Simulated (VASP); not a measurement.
# CaAlSiH (P3m1) in VASP: single point with r2SCAN

Aim: the single point of CaAlSiH with r2SCAN.

Everything below comes from runs of VASP 6.6.1. Logs are shortened: lines on timing, memory, paths and dates and some standing lists are left out, and cuts for length are marked.

### 1 The cell of the first run

The structure is trigonal, space group P3m1 (No. 156). The conventional cell has a = 4.081 Å, b = 4.081 Å, c = 4.507 Å, α = 90.00°, β = 90.00°, γ = 120.00°. Ca (site symmetry 3m) has 3 H at 2.38 Å and 3 Si at 3.09 Å and 3 Al at 3.13 Å within 3.2 Å. Al (site symmetry 3m) has 1 H at 1.73 Å within 2.3 Å. Within 3.5 Å of Si (site symmetry 3m) lie 3 Al at 2.40 Å and 6 Ca at 3.09 to 3.45 Å and 6 H at 3.22 to 3.31 Å. Within 2.4 Å of H (site symmetry 3m) lie 1 Al at 1.73 Å and 3 Ca at 2.38 Å.

### 2 Single point, r2SCAN

Input file POSCAR:

```
CaAlSiH
1.0
    4.0812651592      0.0000000000      0.0000000000
   -2.0406325796      3.5344793074      0.0000000000
    0.0000000000      0.0000000000      4.5072595733
Ca Al Si H
1 1 1 1
Direct
    0.0000000000      0.0000000000      1.0048819695
    0.6666666667      0.3333333333      0.4610461154
    0.3333333333      0.6666666667      0.5630347902
    0.6666666667      0.3333333333      0.0777371249
```

Input file INCAR.step1:

```
SYSTEM = CaAlSiH
ALGO = Normal
EDIFF = 1E-5
ENCUT = 550
GGA = PE
GGA_COMPAT = .FALSE.
ISMEAR = 0
LASPH = .TRUE.
LCHARG = .FALSE.
LREAL = .FALSE.
LWAVE = .TRUE.
NBANDS = 17
NELM = 120
PREC = Accurate
SIGMA = 0.01
```

Input file INCAR.step2:

```
SYSTEM = CaAlSiH
ALGO = Normal
EDIFF = 1E-6
ENCUT = 550
GGA_COMPAT = .FALSE.
ISIF = 2
ISMEAR = 0
ISTART = 1
LASPH = .TRUE.
LCHARG = .FALSE.
LMIXTAU = .TRUE.
LREAL = .FALSE.
LWAVE = .FALSE.
METAGGA = R2SCAN
NBANDS = 17
NELM = 120
PREC = Accurate
SIGMA = 0.01
```

Input file KPOINTS:

```
k-points
0
G
  6 6 4
  0 0 0
```

Potentials or basis: VASP PAW PBE potentials, release 64 (Ca_sv, Al, Si, H).

Launch:

```bash
cat potpaw_PBE.64/Ca_sv/POTCAR potpaw_PBE.64/Al/POTCAR potpaw_PBE.64/Si/POTCAR potpaw_PBE.64/H/POTCAR > POTCAR
cp INCAR.step1 INCAR
mpirun -np 1 vasp_std > vasp.out
cp INCAR.step2 INCAR
mpirun -np 1 vasp_std > vasp.out
```

OUTCAR:

```text
SYSTEM = CaAlSiH
   EDIFF = 1E-6
   ENCUT = 550
   ISIF = 2
   ISMEAR = 0
   ISTART = 1
   LASPH = .TRUE.
   LREAL = .FALSE.
   METAGGA = R2SCAN
   NELM = 120
   PREC = Accurate

 ion  position               nearest neighbor table
   1  0.000  0.000  0.005-   3 3.09   3 3.09   3 3.09   2 3.13   2 3.13   2 3.13
   2  0.667  0.333  0.461-   4 1.73   3 2.40   3 2.40   3 2.40   1 3.13   1 3.13   1 3.13
   3  0.333  0.667  0.563-   2 2.40   2 2.40   2 2.40   1 3.09   1 3.09   1 3.09
   4  0.667  0.333  0.078-   2 1.73

  LATTYP: Found a hexagonal cell.
 ALAT       =     4.0812651592
 C/A-ratio  =     1.1043780292

  Lattice vectors:

 A1 = (   4.0812651592,   0.0000000000,   0.0000000000)
 A2 = (  -2.0406325796,   3.5344793074,   0.0000000000)
 A3 = (   0.0000000000,   0.0000000000,   4.5072595733)

Analysis of symmetry for initial positions (statically):
=====================================================================
 Subroutine PRICEL returns:
 Original cell was already a primitive cell.

 Routine SETGRP: Setting up the symmetry group for a
 hexagonal supercell.

 Subroutine GETGRP returns: Found  6 space group operations
 (whereof  6 operations were pure point group operations)
 out of a pool of 24 trial point group operations.

The static configuration has the point symmetry C_3v.

Analysis of symmetry for dynamics (positions and initial velocities):
=====================================================================
 Subroutine PRICEL returns:
 Original cell was already a primitive cell.

 Routine SETGRP: Setting up the symmetry group for a
 hexagonal supercell.

 Subroutine GETGRP returns: Found  6 space group operations
 (whereof  6 operations were pure point group operations)
 out of a pool of 24 trial point group operations.

The dynamic configuration has the point symmetry C_3v.

 Subroutine INISYM returns: Found  6 space group operations
 (whereof  6 operations are pure point group operations),
 and found     1 'primitive' translations

----------------------------------------------------------------------------------------

                                     Primitive cell

  volume of cell :      65.0179

  direct lattice vectors                    reciprocal lattice vectors
     4.081265159  0.000000000  0.000000000     0.245022061  0.141463553  0.000000000
    -2.040632580  3.534479307  0.000000000     0.000000000  0.282927106  0.000000000
[... 90 lines left out ...]
   EDIFFG = 0.1E-04   stopping-criterion for IOM
   NSW    =      0    number of steps for IOM
   IBRION =     -1    ionic relax: 0-MD 1-quasi-New 2-CG
   NFREE  =      0    steps in history (QN), initial steepest desc. (CG)
   ISIF   =      2    stress and relaxation
   ISYM   =      2    0-nonsym 1-usesym 2-fastsym
   POTIM  = 0.5000    time-step for ionic-motion
   TEBEG  =    0.0;   TEEND  =   0.0 temperature during run
   PSTRESS=    0.0 pullay stress
   NELECT =      18.0000    total number of electrons
   NUPDOWN=      -1.0000    fix difference up-down
   EMIN   =  10.00;   EMAX   =-10.00  energy-range for DOS
   EFERMI =   0.00;   METHOD = LEGACY
   ISMEAR =     0;   SIGMA  =   0.01  broadening in eV -4-tet -1-fermi 0-gaus
   EFERMI_NEDOS =   21; number of points for ismear=-14 and -15
   IALGO  =     38    algorithm
   IMIX   =      4    mixing-type and parameters
     AMIX     =   0.40;   BMIX     =  1.00
     AMIX_MAG =   1.60;   BMIX_MAG =  1.00
  volume/ion in A,a.u.               =      16.25       109.69
  Fermi-wavevector in a.u.,A,eV,Ry     =   1.066976  2.016293 15.489392  1.138438
  Thomas-Fermi vector in A             =   2.202578
   LORBIT       =      0    0 simple, 1 ext, 2 COOP (PROOUT), +10 PAW based schemes
   METAGGA = R2SCAN    functional components
   LHFCALC =     F    Hartree Fock is set to
   AEXX    =    0.0000 exact exchange contribution
   IVDW    =     0    specifies the selected vdW correction
   LEPSILON=     F    determine dielectric tensor
   LRPA    =     F    only Hartree local field effects (RPA)
 non-spin polarized calculation
 Gauss-broadening in eV      SIGMA  =   0.01
  energy-cutoff  :      550.00
  volume of cell :       65.02
 maximum number of plane-waves:      1931
 NGX is ok and might be reduce to    32
   NGX = 15   NGY = 15   NGZ = 17

 number of electron      18.0000002 magnetization

 Free energy of the ion-electron system (eV)
  ---------------------------------------------------
  ext. energy  EPLUGINS =         0.00000000
  ---------------------------------------------------
  free energy    TOTEN  =       -27.81044228 eV

  energy without entropy =      -27.81044228  energy(sigma->0) =      -27.81044228

 E-fermi :   5.6486     XC(G=0): -10.1385

 val. band max:        5.4811141216   @ k =   0.0000   0.0000   0.5000
 cond. band min:       6.0124277135   @ k =   0.5000   0.0000   0.0000
 fundamental gap:      0.5313135919
 Fermi energy:         5.6486371388

 k-point     1 :       0.0000    0.0000    0.0000
  band No.  band energies     occupation
      1     -37.2857      2.00000
      2     -17.5048      2.00000
      3     -17.3879      2.00000
      4     -17.3879      2.00000
      5      -5.3308      2.00000
      6       0.6663      2.00000
[... 457 lines left out ...]
      4     -17.4442      2.00000
      5      -2.3759      2.00000
      6      -1.2096      2.00000
[... 9 lines left out ...]
     16      11.2948      0.00000
     17      11.3128      0.00000

------------------------ aborting loop because EDIFF is reached ----------------------------------------

  FORCE on cell =-STRESS in cart. coord.  units (eV):
  Direction    XX          YY          ZZ          XY          YZ          ZX
  --------------------------------------------------------------------------------------
  -------------------------------------------------------------------------------------
  Total        1.6147465      1.6147465      1.6463650     -0.0000000      0.0000000      0.0000000
  in kB       39.7907475     39.7907475     40.5698950     -0.0000000      0.0000000      0.0000000
  external PRESSURE =      40.0504633 kB  Pullay stress =       0.0000000 kB

 VOLUME and BASIS-vectors are now :
 -----------------------------------------------------------------------------
  energy-cutoff  :      550.00
  volume of cell :       65.02
      direct lattice vectors                 reciprocal lattice vectors
     4.081265159  0.000000000  0.000000000     0.245022061  0.141463553  0.000000000
    -2.040632580  3.534479307  0.000000000     0.000000000  0.282927106  0.000000000
     0.000000000  0.000000000  4.507259573     0.000000000  0.000000000  0.221864302

 POSITION                                       TOTAL-FORCE (eV/Angst)
 -----------------------------------------------------------------------------------
      0.00000      0.00000      0.02200         0.000000      0.000000      0.002888
      2.04063      1.17816      2.07805        -0.000000     -0.000000     -0.006330
     -0.00000      2.35632      2.53774         0.000000     -0.000000     -0.013488
      2.04063      1.17816      0.35038         0.000000      0.000000      0.016929
 -----------------------------------------------------------------------------------
    total drift:                                0.000000     -0.000000     -0.006418

  FREE ENERGIE OF THE ION-ELECTRON SYSTEM (eV)
  ---------------------------------------------------
  free  energy   TOTEN  =       -27.8104422798 eV

  energy  without entropy=      -27.8104422798  energy(sigma->0) =      -27.81044228
```

OUTCAR.step1:

```text
SYSTEM = CaAlSiH
   EDIFF = 1E-5
   ENCUT = 550
   GGA = PE
   ISMEAR = 0
   LASPH = .TRUE.
   LREAL = .FALSE.
   NELM = 120
[... 705 lines left out ...]
      2.04063      1.17816      2.07805        -0.000000      0.000000      0.087375
     -0.00000      2.35632      2.53774         0.000000     -0.000000      0.053703
      2.04063      1.17816      0.35038        -0.000000      0.000000     -0.139934
 -----------------------------------------------------------------------------------
    total drift:                                0.000000     -0.000000     -0.000491

  FREE ENERGIE OF THE ION-ELECTRON SYSTEM (eV)
  ---------------------------------------------------
  free  energy   TOTEN  =       -15.9931723532 eV

  energy  without entropy=      -15.9931723532  energy(sigma->0) =      -15.99317235
```

Run time: 2.2 min. Hardware: 1 thread of Intel Xeon (Emerald Rapids), shared host; peak memory 0.21 GiB.

Results:

| Property | Result |
| --- | --- |
| Free energy | -27.8104 eV |
| Pressure | 4.0 GPa |
| Largest force | 0.017 eV/Å |
| Band gap on the k mesh | 0.53 eV (least direct gap 1.47 eV) |

Forces in eV/Å, atoms in the order of the input:
```
Ca   0.000  0.000  0.003
Al   0.000  0.000 -0.006
Si   0.000  0.000 -0.013
H    0.000  0.000  0.017
```

Caveat: the cell stands under pressure; the PAW data sets were made with another functional, which shifts forces and pressure a little. A k mesh can miss the band edges.
